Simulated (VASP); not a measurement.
# CaSb2 with rev-vdW-DF2: from relaxation to properties

How well does rev-vdW-DF2 reproduce what experiment finds for CaSb2? The cell is relaxed first, and properties follow on it. The steps: full relaxation (rev-vdW-DF2), second relaxation, single point with fields (rev-vdW-DF2), bands along the symmetry lines (rev-vdW-DF2), total and projected DOS (rev-vdW-DF2), zone-centre phonons (rev-vdW-DF2), bands along the symmetry lines (rev-vdW-DF2 + SOC) and band structure (rev-vdW-DF2), changed input. The start is a computed cell from the Materials Project.

Program: VASP 6.6.1. Level of theory: rev-vdW-DF2; plane waves and PAW (Ca_sv, Sb), in the first sound run; inputs show where later runs differ. Results are calculated unless marked as measured.

Experimental background.

“Superconductivity and Quantum Oscillations in Single Crystals of the Compensated Semimetal CaSb2” (2021, arxiv:2106.06175) reports for CaSb2, monoclinic, by powder XRD (crushed Sb-flux-grown crystals, 300 K): lattice constant a 4.7404 Å [measurement temperature not stated, presumably room temperature]; lattice constant b 4.1796 Å [measurement temperature not stated, presumably room temperature]; lattice constant c 9.0712 Å [measurement temperature not stated, presumably room temperature].

This is a report of a sequence of runs, with most program output left out.

### Step 1. Set-up

Before any relaxation, the start is as follows. The structure is monoclinic, space group P2_1/m (No. 11). The conventional cell has a = 4.697 Å, b = 4.271 Å, c = 9.001 Å, α = 90.00°, β = 103.03°, γ = 90.00°. Nearest to Ca lie 8 Sb at 3.28 to 3.46 Å. Nearest to Sb lie 4 Sb at 2.91 to 3.49 Å and 4 Ca at 3.30 to 3.46 Å. Sb has 2 Sb at 2.96 Å and 4 Ca at 3.28 Å nearest. Farther neighbours are not listed.

### Step 2. Full relaxation (rev-vdW-DF2)

Properties are meant for the cell that this level of theory prefers, so cell and atoms are relaxed first (ISIF = 3) until forces and stress are small; EDIFFG sets the threshold. rev-vdW-DF2 revises the exchange of vdW-DF2 for solids. LUSE_VDW switches on a nonlocal correlation term for dispersion.

Contents of INCAR:

```
SYSTEM = CaSb2
PREC = Accurate
ENCUT = 400
EDIFF = 1E-06
NELM = 100
ISMEAR = 0
SIGMA = 0.05
LREAL = .FALSE.
ALGO = Normal
GGA = MK
AGGAC = 0
LUSE_VDW = .TRUE.
PARAM1 = 0.1234
PARAM2 = 0.711357
ZAB_VDW = -1.8867
LASPH = .TRUE.
NBANDS = 26
LORBIT = 11
LWAVE = .FALSE.
LCHARG = .FALSE.
KPAR = 4
IBRION = 2
NSW = 60
ISIF = 3
EDIFFG = -0.01
```

Contents of POSCAR:

```
CaSb2
1.0
    4.6967320623      0.0000000000      0.0000000000
    0.0000000000      4.2708039100      0.0000000000
   -2.0292980619      0.0000000000      8.7693030101
Ca Sb
2 4
Direct
    0.4092876500      0.2500000000      0.2877824600
    0.5907123500      0.7500000000      0.7122175400
    0.8003916700      0.2500000000      0.0194731400
    0.1996083300      0.7500000000      0.9805268600
    0.0499896000      0.2500000000      0.6169717100
    0.9500104000      0.7500000000      0.3830282900
```

Contents of KPOINTS:

```
Automatic mesh
0
Gamma
5 5 3
0 0 0
```

The projector-augmented-wave data sets are Ca_sv and Sb (PBE family, release 64).

Command:

```sh
$ mpirun -np 4 vasp_std
```

Wall time 7.5 min (4 MPI ranks of Intel Xeon 6975P-C (Granite Rapids), shared host); peak memory 2.2 GiB; 30 min of CPU time.

The k-mesh is coarse for a metal. The PAW data sets were made with PBE, which is usual practice but a small mismatch for other functionals. The run keeps the 4 symmetry operations of its start, so it cannot find a distortion of lower symmetry.

Relaxation path:

```tsv
step	energy less that of the first step (eV)	largest force (eV/Å)	pressure (GPa)	volume (Å³)
1	0.0000	0.2442	-0.60	175.90
2	-0.0198	0.1917	-0.08	173.13
3	-0.0265	0.1907	0.91	168.62
4	-0.0283	0.1886	0.58	170.03
5	-0.0416	0.1412	0.22	170.38
6	-0.0464	0.1409	-0.23	170.86
7	-0.0468	0.1387	-0.13	170.75
8	-0.0526	0.1174	-0.10	170.27
9	-0.0546	0.0970	-0.06	169.82
10	-0.0566	0.0664	0.07	169.42
11	-0.0574	0.0357	0.21	169.01
12	-0.0581	0.0158	-0.08	169.99
13	-0.0582	0.0141	-0.02	169.80
14	-0.0584	0.0120	-0.02	169.75
15	-0.0585	0.0092	-0.02	169.69
```

```tsv
cell as run	before	after	change
a (Å)	4.697	4.614	-1.8 %
b (Å)	4.271	4.351	+1.9 %
c (Å)	9.001	8.719	-3.1 %
β (°)	103.03	104.15	+1.1 %
volume (Å³/atom)	29.32	28.28	-3.5 %
```

The atoms that moved most (Å, as changes of fractional coordinates times the final cell):

```tsv
atom	dx	dy	dz	length
Ca2	-0.001	0.000	-0.071	0.071
Ca1	0.001	0.000	0.071	0.071
Sb5	-0.014	0.000	0.054	0.055
Sb6	0.014	0.000	-0.054	0.055
Sb4	0.045	0.000	0.004	0.045
Sb3	-0.045	0.000	-0.004	0.045
```

The relaxed structure:

```xyz
6
Lattice="4.6134 0.0000 -0.0372 0.0000 4.3506 0.0000 -2.0633 0.0000 8.4712" Properties=species:S:1:pos:R:3 pbc="T T T"
Ca    1.2954    1.0876    2.4936
Ca    1.2547    3.2629    5.9404
Sb    3.6076    1.0876    0.1311
Sb   -1.0575    3.2629    8.3029
Sb   -1.0563    1.0876    5.2782
Sb    3.6064    3.2629    3.1558
```

Numbers from this step:

- electrons: 40
- bands: 26
- irreducible k-points: 24
- symmetry operations: 4
- free energy (TOTEN): -13.37 eV
- energy at zero smearing: -13.37 eV
- Fermi energy: 6.446 eV
- pressure: -0.01777 GPa
- metallic: yes
- SCF cycles over all ionic steps: 105

It ends with a largest force of 0.009 eV/Å and a pressure of -0.02 GPa.

### Step 3. Second relaxation

The basis stayed that of the start cell while the cell moved. A rerun from the cell reached resets it; the error of the finite cutoff stays.

INCAR is that of step 2.

Contents of POSCAR:

```
CaSb2
1.0
    4.6133572544      0.0000000000     -0.0372027754
    0.0000000000      4.3505645166      0.0000000000
   -2.0632943175      0.0000000000      8.4712072377
Ca Sb
2 4
Direct
    0.4132581251      0.2500000000      0.2961817888
    0.5867418749      0.7500000000      0.7038182112
    0.7904648629      0.2500000000      0.0189481984
    0.2095351371      0.7500000000      0.9810518016
    0.0497974111      0.2500000000      0.6232891444
    0.9502025889      0.7500000000      0.3767108556
```

KPOINTS is that of step 2.

Command:

```sh
$ mpirun -np 4 vasp_std
```

It took 36 s on 4 MPI ranks; peak memory 2.1 GiB; 2.3 min of CPU time.

Little changed from the start: no atom moved by 0.005 Å and no cell edge by 0.1 %.

Numbers from this step:

```yaml
pressure: -0.02149 GPa
scf_cycles_over_all_ionic_steps: 12
```

It ends with a largest force of 0.009 eV/Å and a pressure of -0.02 GPa. The volume moved by under 0.01 %: the run met its threshold at the first step.

### Step 4. Single point with fields (rev-vdW-DF2)

A single point on the relaxed cell gives a clean self-consistent state, with density, ELF and potential written out.

INCAR: that of step 3 with these lines changed.

```diff
@@ -19,7 +19,5 @@
 LWAVE = .FALSE.
-LCHARG = .FALSE.
-KPAR = 4
-IBRION = 2
-NSW = 60
-ISIF = 3
-EDIFFG = -0.01
+LCHARG = .TRUE.
+ISIF = 2
+LELF = .TRUE.
+LVHAR = .TRUE.
```

POSCAR is that of step 3.

KPOINTS is that of step 3.

Command:

```sh
$ mpirun -np 4 vasp_std
```

The job ended after 16 s (4 MPI ranks; peak memory 1.1 GiB; 63 s of CPU time).

This step gave:

| Item | Value |
| --- | --- |
| SCF cycles | 12 |
| bands | 28 |
| pressure | -0.02144 GPa |

Valence electrons inside each PAW sphere by angular momentum. Sphere charges, by row:

```tsv
atom	s (e)	p (e)	d (e)	tot (e)
Ca1	2.03	5.834	0.29	8.155
Ca2	2.03	5.834	0.29	8.155
Sb3	1.199	1.2	0.027	2.426
Sb4	1.199	1.2	0.027	2.426
Sb5	1.19	1.242	0.025	2.457
Sb6	1.19	1.242	0.025	2.457
```

ELF in the ac plane at fractional y = 0.250, with atoms of Ca and Sb within 0.2 Å of it. It is the smooth field of the valence electrons, not physical close to the nuclei.

Ten even steps from '0' (0.04) to '9' (0.90), each cell a mean:
```
63100148998887
41000148999986
10000037999874
00000014787531
33443112343212
78887521111346
99999851114789
88999962137999
66899962258998
66899841369998
67888631368987
67765310246777
55431000013455
32100122001223
11003677400011
00037777620001
00067557610011
10167677500122
41047775114666
73002320158998
86200002699999
86410015899999
76310137998778
75210137987677
```
Columns run along a (4.6 Å), rows up along c (8.7 Å). Atoms in or near the plane, at fractional coordinates: Ca at (0.41, 0.30), Sb at (0.79, 0.02), Sb at (0.05, 0.62).

Valence density in the ac plane at fractional y = 0.250, with atoms of Ca and Sb within 0.2 Å of it. It is the smooth field of the valence electrons, not physical close to the nuclei.

Ten steps, logarithmic in the rise over the least value, from '0' (-0.3 e/Å³) to '9' (6.1 e/Å³), each cell a mean:
```
44333344554445
44333344455554
43333334444444
33333334444444
44444333344444
44444433333444
55554443334445
44455443334455
11455443344454
23454433344554
44544433344454
44444333344444
44443333334444
44434444443444
33345676543333
33457898643333
33468999643333
33468998543333
44457775444444
44444544444444
44444444445555
44433334455445
54433344554234
44433344542034
```
Columns run along a (4.6 Å), rows up along c (8.7 Å). Atoms in or near the plane, at fractional coordinates: Ca at (0.41, 0.30), Sb at (0.79, 0.02), Sb at (0.05, 0.62).

Electrostatic potential energy in the ac plane at fractional y = 0.250, with atoms of Ca and Sb within 0.2 Å of it. With pseudopotentials it is smooth inside the atoms' cores, unlike the true potential.

Ten even steps from '0' (-86 eV) to '9' (3 eV), each cell a mean:
```
99999999630026
99999999864578
99999999998899
99999999999999
99999999999999
98999999999999
54579999999998
10158999999974
00058999999951
00269999999850
23689999999863
78999999999987
99999999999999
99999988999999
99998777899999
99987666789999
99986556789999
99976557899999
99987778999999
99998889999999
99999999998778
89999999974225
79999999840003
89999999620003
```
Columns run along a (4.6 Å; values clipped at the 3rd and 97th percentile), rows up along c (8.7 Å). Atoms in or near the plane, at fractional coordinates: Ca at (0.41, 0.30), Sb at (0.79, 0.02), Sb at (0.05, 0.62).

In this run the pressure is -0.02 GPa, small enough to go on.

### Step 5. Bands along the symmetry lines (rev-vdW-DF2)

The mesh alone shows little of the dispersion and can miss band extrema, so KPOINTS_OPT adds a path through the symmetry points after the self-consistent cycle.

INCAR: that of step 4 with these lines changed.

```diff
@@ -16,8 +16,6 @@
 LASPH = .TRUE.
-NBANDS = 26
+NBANDS = 36
 LORBIT = 11
 LWAVE = .FALSE.
-LCHARG = .TRUE.
-ISIF = 2
-LELF = .TRUE.
-LVHAR = .TRUE.
+LCHARG = .FALSE.
+KPAR = 4
```

POSCAR is that of step 4.

KPOINTS is that of step 4.

Contents of KPOINTS_OPT:

```
Line mode
16
Line-mode
Reciprocal
  0.00000000   0.00000000   0.00000000 GAMMA
  0.00000000   0.00000000   0.50000000 Y

  0.00000000   0.00000000   0.50000000 Y
 -0.46299122   0.00000000   0.71391175 H

 -0.46299122   0.00000000   0.71391175 H
 -0.50000000   0.00000000   0.50000000 C

 -0.50000000   0.00000000   0.50000000 C
 -0.50000000   0.50000000   0.50000000 E

 -0.50000000   0.50000000   0.50000000 E
 -0.53700878   0.50000000   0.28608825 M1

 -0.53700878   0.50000000   0.28608825 M1
 -0.50000000   0.50000000   0.00000000 A

 -0.50000000   0.50000000   0.00000000 A
 -0.50000000   0.00000000   0.00000000 X

 -0.50000000   0.00000000   0.00000000 X
 -0.53700878   0.00000000   0.28608825 H1

 -0.46299122   0.50000000   0.71391175 M
  0.00000000   0.50000000   0.50000000 D

  0.00000000   0.50000000   0.50000000 D
  0.00000000   0.50000000   0.00000000 Z

  0.00000000   0.00000000   0.50000000 Y
  0.00000000   0.50000000   0.50000000 D
```

Command:

```sh
$ mpirun -np 4 vasp_std
```

Run time: 80 s. Hardware: 4 MPI ranks; peak memory 2.1 GiB.

Spin-orbit coupling is off here; with elements this heavy it splits and shifts levels by tenths of an eV or more.

This step gave:

| Property | Result |
| --- | --- |
| SCF cycles | 13 |
| bands | 36 |
| pressure | -0.02023 GPa |

Electronic bands along the path, in eV, zero at the Fermi level; # counts the bands kept:

```tsv
point	#7	#8	#9	#10	#11	#12	#13	#14
Γ	-2.29	-2.24	-0.67	0.29	0.51	0.84	1.30	1.42
0.47 of the way	-2.26	-1.65	-0.67	0.13	0.40	1.00	1.40	1.68
Y	-2.22	-1.13	-0.82	0.21	0.66	0.74	1.24	1.84
0.53 of the way	-2.26	-1.90	-0.57	-0.06	0.49	0.66	1.57	1.82
H	-1.71	-1.30	-1.07	-0.09	0.00	0.37	0.55	0.93
0.47 of the way	-1.77	-1.36	-1.13	-0.05	0.02	0.46	0.48	0.88
C	-1.79	-1.64	-1.11	-0.11	0.09	0.40	0.64	0.82
0.47 of the way	-2.90	-2.04	-1.35	-1.05	1.01	1.12	2.31	2.50
E	-2.91	-2.91	-1.85	-1.85	1.40	1.40	2.44	2.44
0.47 of the way	-2.93	-2.93	-1.81	-1.81	1.28	1.28	2.60	2.60
M1	-2.91	-2.91	-1.70	-1.70	1.10	1.10	2.79	2.79
0.47 of the way	-2.83	-2.83	-1.58	-1.58	1.07	1.07	2.41	2.41
A	-2.77	-2.77	-1.54	-1.54	1.17	1.17	2.10	2.10
0.47 of the way	-2.77	-2.28	-1.50	-1.29	1.05	1.22	2.25	2.38
X	-2.05	-1.39	-0.73	-0.57	-0.48	0.70	0.73	0.87
0.47 of the way	-1.67	-1.49	-0.84	-0.43	-0.33	0.59	0.67	0.90
H1	-1.71	-1.30	-1.07	-0.09	0.00	0.37	0.55	0.93
jump to M	-2.91	-2.91	-1.70	-1.70	1.10	1.10	2.79	2.79
0.47 of the way	-2.60	-2.60	-1.85	-1.85	1.55	1.55	2.11	2.11
D	-1.75	-1.75	-1.44	-1.44	-0.21	-0.21	1.90	1.90
0.47 of the way	-1.76	-1.76	-1.36	-1.36	-0.18	-0.18	1.32	1.32
Z	-1.31	-1.31	-0.78	-0.78	-0.14	-0.14	0.21	0.21
jump to Y	-2.22	-1.13	-0.82	0.21	0.66	0.74	1.24	1.84
0.47 of the way	-2.04	-1.47	-0.76	-0.57	0.58	1.03	1.09	1.79
D	-1.75	-1.75	-1.44	-1.44	-0.21	-0.21	1.90	1.90
```

Of the projections kept (Ca, Sb), the largest for each band there; the rest of the weight can lie on other orbitals:

```tsv
point	#7	#8	#9	#10	#11	#12	#13	#14
Γ	Sb 0.86	Sb 0.91	Sb 0.59	Sb 0.64	Sb 0.94	Sb 0.94	Sb 0.55	Sb 0.63
Y	Sb 0.84	Sb 0.70	Sb 0.79	Sb 0.94	Ca 0.71	Sb 0.85	Sb 0.90	Sb 0.56
H	Sb 0.93	Sb 0.84	Sb 0.91	Sb 0.81	Sb 0.93	Sb 0.88	Sb 0.69	Sb 0.74
C	Sb 0.92	Sb 0.90	Sb 0.89	Sb 0.89	Sb 0.89	Sb 0.64	Sb 0.72	Sb 0.96
E	Sb 0.84	Sb 0.84	Sb 0.78	Sb 0.78	Sb 0.74	Sb 0.74	Ca 0.61	Ca 0.61
M1	Sb 0.83	Sb 0.83	Sb 0.79	Sb 0.79	Sb 0.73	Sb 0.73	Ca 0.57	Ca 0.57
```

There is no gap at this level.

### Step 6. Total and projected DOS (rev-vdW-DF2)

A density of states needs more k-points than a total energy; ISMEAR = -5 takes tetrahedra, and LORBIT projects the states on the PAW spheres. The mesh is finer than in the run before.

INCAR: that of step 5 with these lines changed.

```diff
@@ -5,3 +5,3 @@
 NELM = 100
-ISMEAR = 0
+ISMEAR = -5
 SIGMA = 0.05
@@ -21 +21,2 @@
 KPAR = 4
+NEDOS = 2001
```

POSCAR is that of step 5.

Contents of KPOINTS:

```
Automatic mesh
0
Gamma
8 8 4
0 0 0
```

Command:

```sh
$ mpirun -np 4 vasp_std
```

Run time: 77 s. Hardware: 4 MPI ranks; peak memory 2.8 GiB.

With tetrahedra the forces and stress of a metal are not exact derivatives of the energy.

This step gave:

```yaml
scf_cycles: 16
irreducible_k_points: 90
free_energy_toten: -13.36 eV
fermi_energy: 6.437 eV
pressure: -0.04872 GPa
dos_at_the_fermi_level: 1.315 states/eV/cell
```

The density of states has structure finer than the step of the table below, so its rows give means over 1 eV, whole bins alone (the curve runs from -12.0 to 2.35 eV). Peaks (eV: height): total -4.3: 3.79, -2.8: 5.29, -1.5: 4.84, 1.3: 5.11; Sb p -2.8: 1.60, -2.0: 1.38, -1.5: 1.46, 1.3: 1.26; Ca d 1.3: 0.598; Sb s -10.7: 1.34, -8.9: 1.92, -8.4: 1.59, -7.7: 1.36; Ca s -4.4: 0.0816, 1.3: 0.0495.

States under -12.0 eV and over 2.3 eV are left out. Density of states against energy, zero at the Fermi level; means over each step; values in states/eV/cell:

```tsv
energy (eV)	total	Sb p	Ca d	Sb s	Ca s	Ca p
-11	1.76	0.0253	0.00174	0.885	0.00567	0.0112
-10	2.05	0.0445	0.00584	1.08	0.00274	0.0114
-9	1.95	0.0409	0.00791	1.09	0.00142	0.00758
-8	1.81	0.0402	0.00780	1.05	0.00317	0.00590
-7	0.304	0.00726	0.00119	0.191	1.5e-4	4.1e-4
-6	0	0	0	0	0	0
-5	0.754	0.218	0.00742	0.0108	0.00845	0.00381
-4	3.24	0.900	0.0345	0.0825	0.0479	0.0272
-3	4.11	1.23	0.0833	0.100	0.0259	0.0498
-2	4.12	1.24	0.171	0.121	0.0153	0.0409
-1	3.08	0.929	0.211	0.0830	0.00747	0.0175
0	1.83	0.518	0.154	0.0786	0.00853	0.00904
1	4.01	1.03	0.450	0.145	0.0324	0.0239
```

Force by atom:

```tsv
atom	x (eV/Å)	y (eV/Å)	z (eV/Å)	size
Ca1	0.0021	0.0000	0.0168	0.0170
Ca2	-0.0021	0.0000	-0.0168	0.0170
Sb3	-0.0573	0.0000	-0.0535	0.0784
Sb4	0.0573	0.0000	0.0535	0.0784
Sb5	-0.0056	0.0000	-0.0166	0.0175
Sb6	0.0056	0.0000	0.0166	0.0175
```

The finer mesh and the other smearing move the Fermi level by -0.01 eV from the 5×5×3 run, a small shift, which tests the Fermi level alone. Of the states within 0.3 eV of the Fermi level, the largest shares in the PAW spheres are Sb p 29 % and Ca d 8 %. The rest lies in smaller channels or between the spheres.

### Step 7. Zone-centre phonons (rev-vdW-DF2)

Zone-centre modes test whether the atoms sit at a minimum within this cell. IBRION = 6 takes the force constants from differences of forces between displaced cells, so the forces must be tight.

Contents of INCAR:

```
SYSTEM = CaSb2
PREC = Accurate
ENCUT = 400
EDIFF = 1E-08
NELM = 100
ISMEAR = 1
SIGMA = 0.2
LREAL = .FALSE.
ALGO = Normal
GGA = MK
AGGAC = 0
LUSE_VDW = .TRUE.
PARAM1 = 0.1234
PARAM2 = 0.711357
ZAB_VDW = -1.8867
LASPH = .TRUE.
NBANDS = 26
LORBIT = 11
LWAVE = .FALSE.
LCHARG = .FALSE.
KPAR = 4
IBRION = 6
NFREE = 2
POTIM = 0.015
ISIF = 2
NSW = 1
```

POSCAR is that of step 6.

Contents of KPOINTS:

```
Automatic mesh
0
Gamma
7 7 4
0 0 0
```

Command:

```sh
$ mpirun -np 4 vasp_std
```

The job ended after 14 min (4 MPI ranks; peak memory 2.8 GiB).

The last energy, forces, stress and levels in OUTCAR belong to the last displaced cell, not to the cell of POSCAR.

This step gave:

```yaml
bands: 26
irreducible_k_points: 60
pressure_of_the_cell: -0.03558 GPa
largest_force_of_the_cell: 0.1266 eV/Å
```

Modes at Γ, with each element's share of the kinetic energy:

```tsv
mode	frequency (cm⁻¹)	symmetry	Ca %	Sb %
1	-0.2	acoustic	14	86
2	-0.1	acoustic	14	86
3	-0.1	acoustic	14	86
4	38.6	Ag	16	84
5	42.1	Au	8	92
6	61.7	Bu	4	96
7	62.7	Bu	8	92
8	69.5	Ag	7	93
9	82.5	Bg	27	73
10	100.8	Bg	5	95
11	108.7	Ag	1	99
12	123.2	Ag	18	82
13	143.5	Bu	78	22
14	147.3	Au	78	22
15	158.9	Bg	68	32
16	162.2	Ag	76	24
17	187.9	Ag	82	18
18	189.8	Bu	82	18
```

Displacements in mode 4 (38.6 cm⁻¹), the largest set to 1:
```
Ca1 -0.93  0.00 -0.17
Ca2  0.93  0.00  0.17
Sb3 -0.62  0.00 -0.45
Sb4  0.62  0.00  0.45
Sb5  1.00  0.00 -0.02
Sb6 -1.00  0.00  0.02
```

Displacements in mode 16 (162.2 cm⁻¹), the largest set to 1:
```
Ca1 -0.20  0.00  1.00
Ca2  0.20  0.00 -1.00
Sb3 -0.10  0.00 -0.04
Sb4  0.10  0.00  0.04
Sb5 -0.09  0.00 -0.30
Sb6  0.09  0.00  0.30
```

The three acoustic modes lie within 0.2 cm⁻¹ of zero, and all others are real. By the characters of their eigenvectors the optical modes sort into (cm⁻¹) Raman active: Ag 39, Ag 70, Bg 83, Bg 101, Ag 109, Ag 123, Bg 159, Ag 162, Ag 188; infrared active: Au 42, Bu 62, Bu 63, Bu 144, Au 147, Bu 190. With a centre of inversion no mode is active in both.

(Continued in part 2 of 2.)

[Lines on the potential files, build, host, timing and source positions are cut from VASP's logs without a mark.]

[Logs are printed without paths, hosts, clocks, repeated set-up lines and the standing remarks that a program may print on its own settings, such as how far it seeks lower states.]

[Hosts, paths, dates, database ids (printed as entryN), source tags and the programs' standing remarks are cut or masked in the printed files.]

[A measured line is paired with the nearest computed mode of its activity, which favours agreement.]

[In band tables of VASP the shares of atoms and orbitals are scaled to a sum of 1 inside the atoms' spheres.]
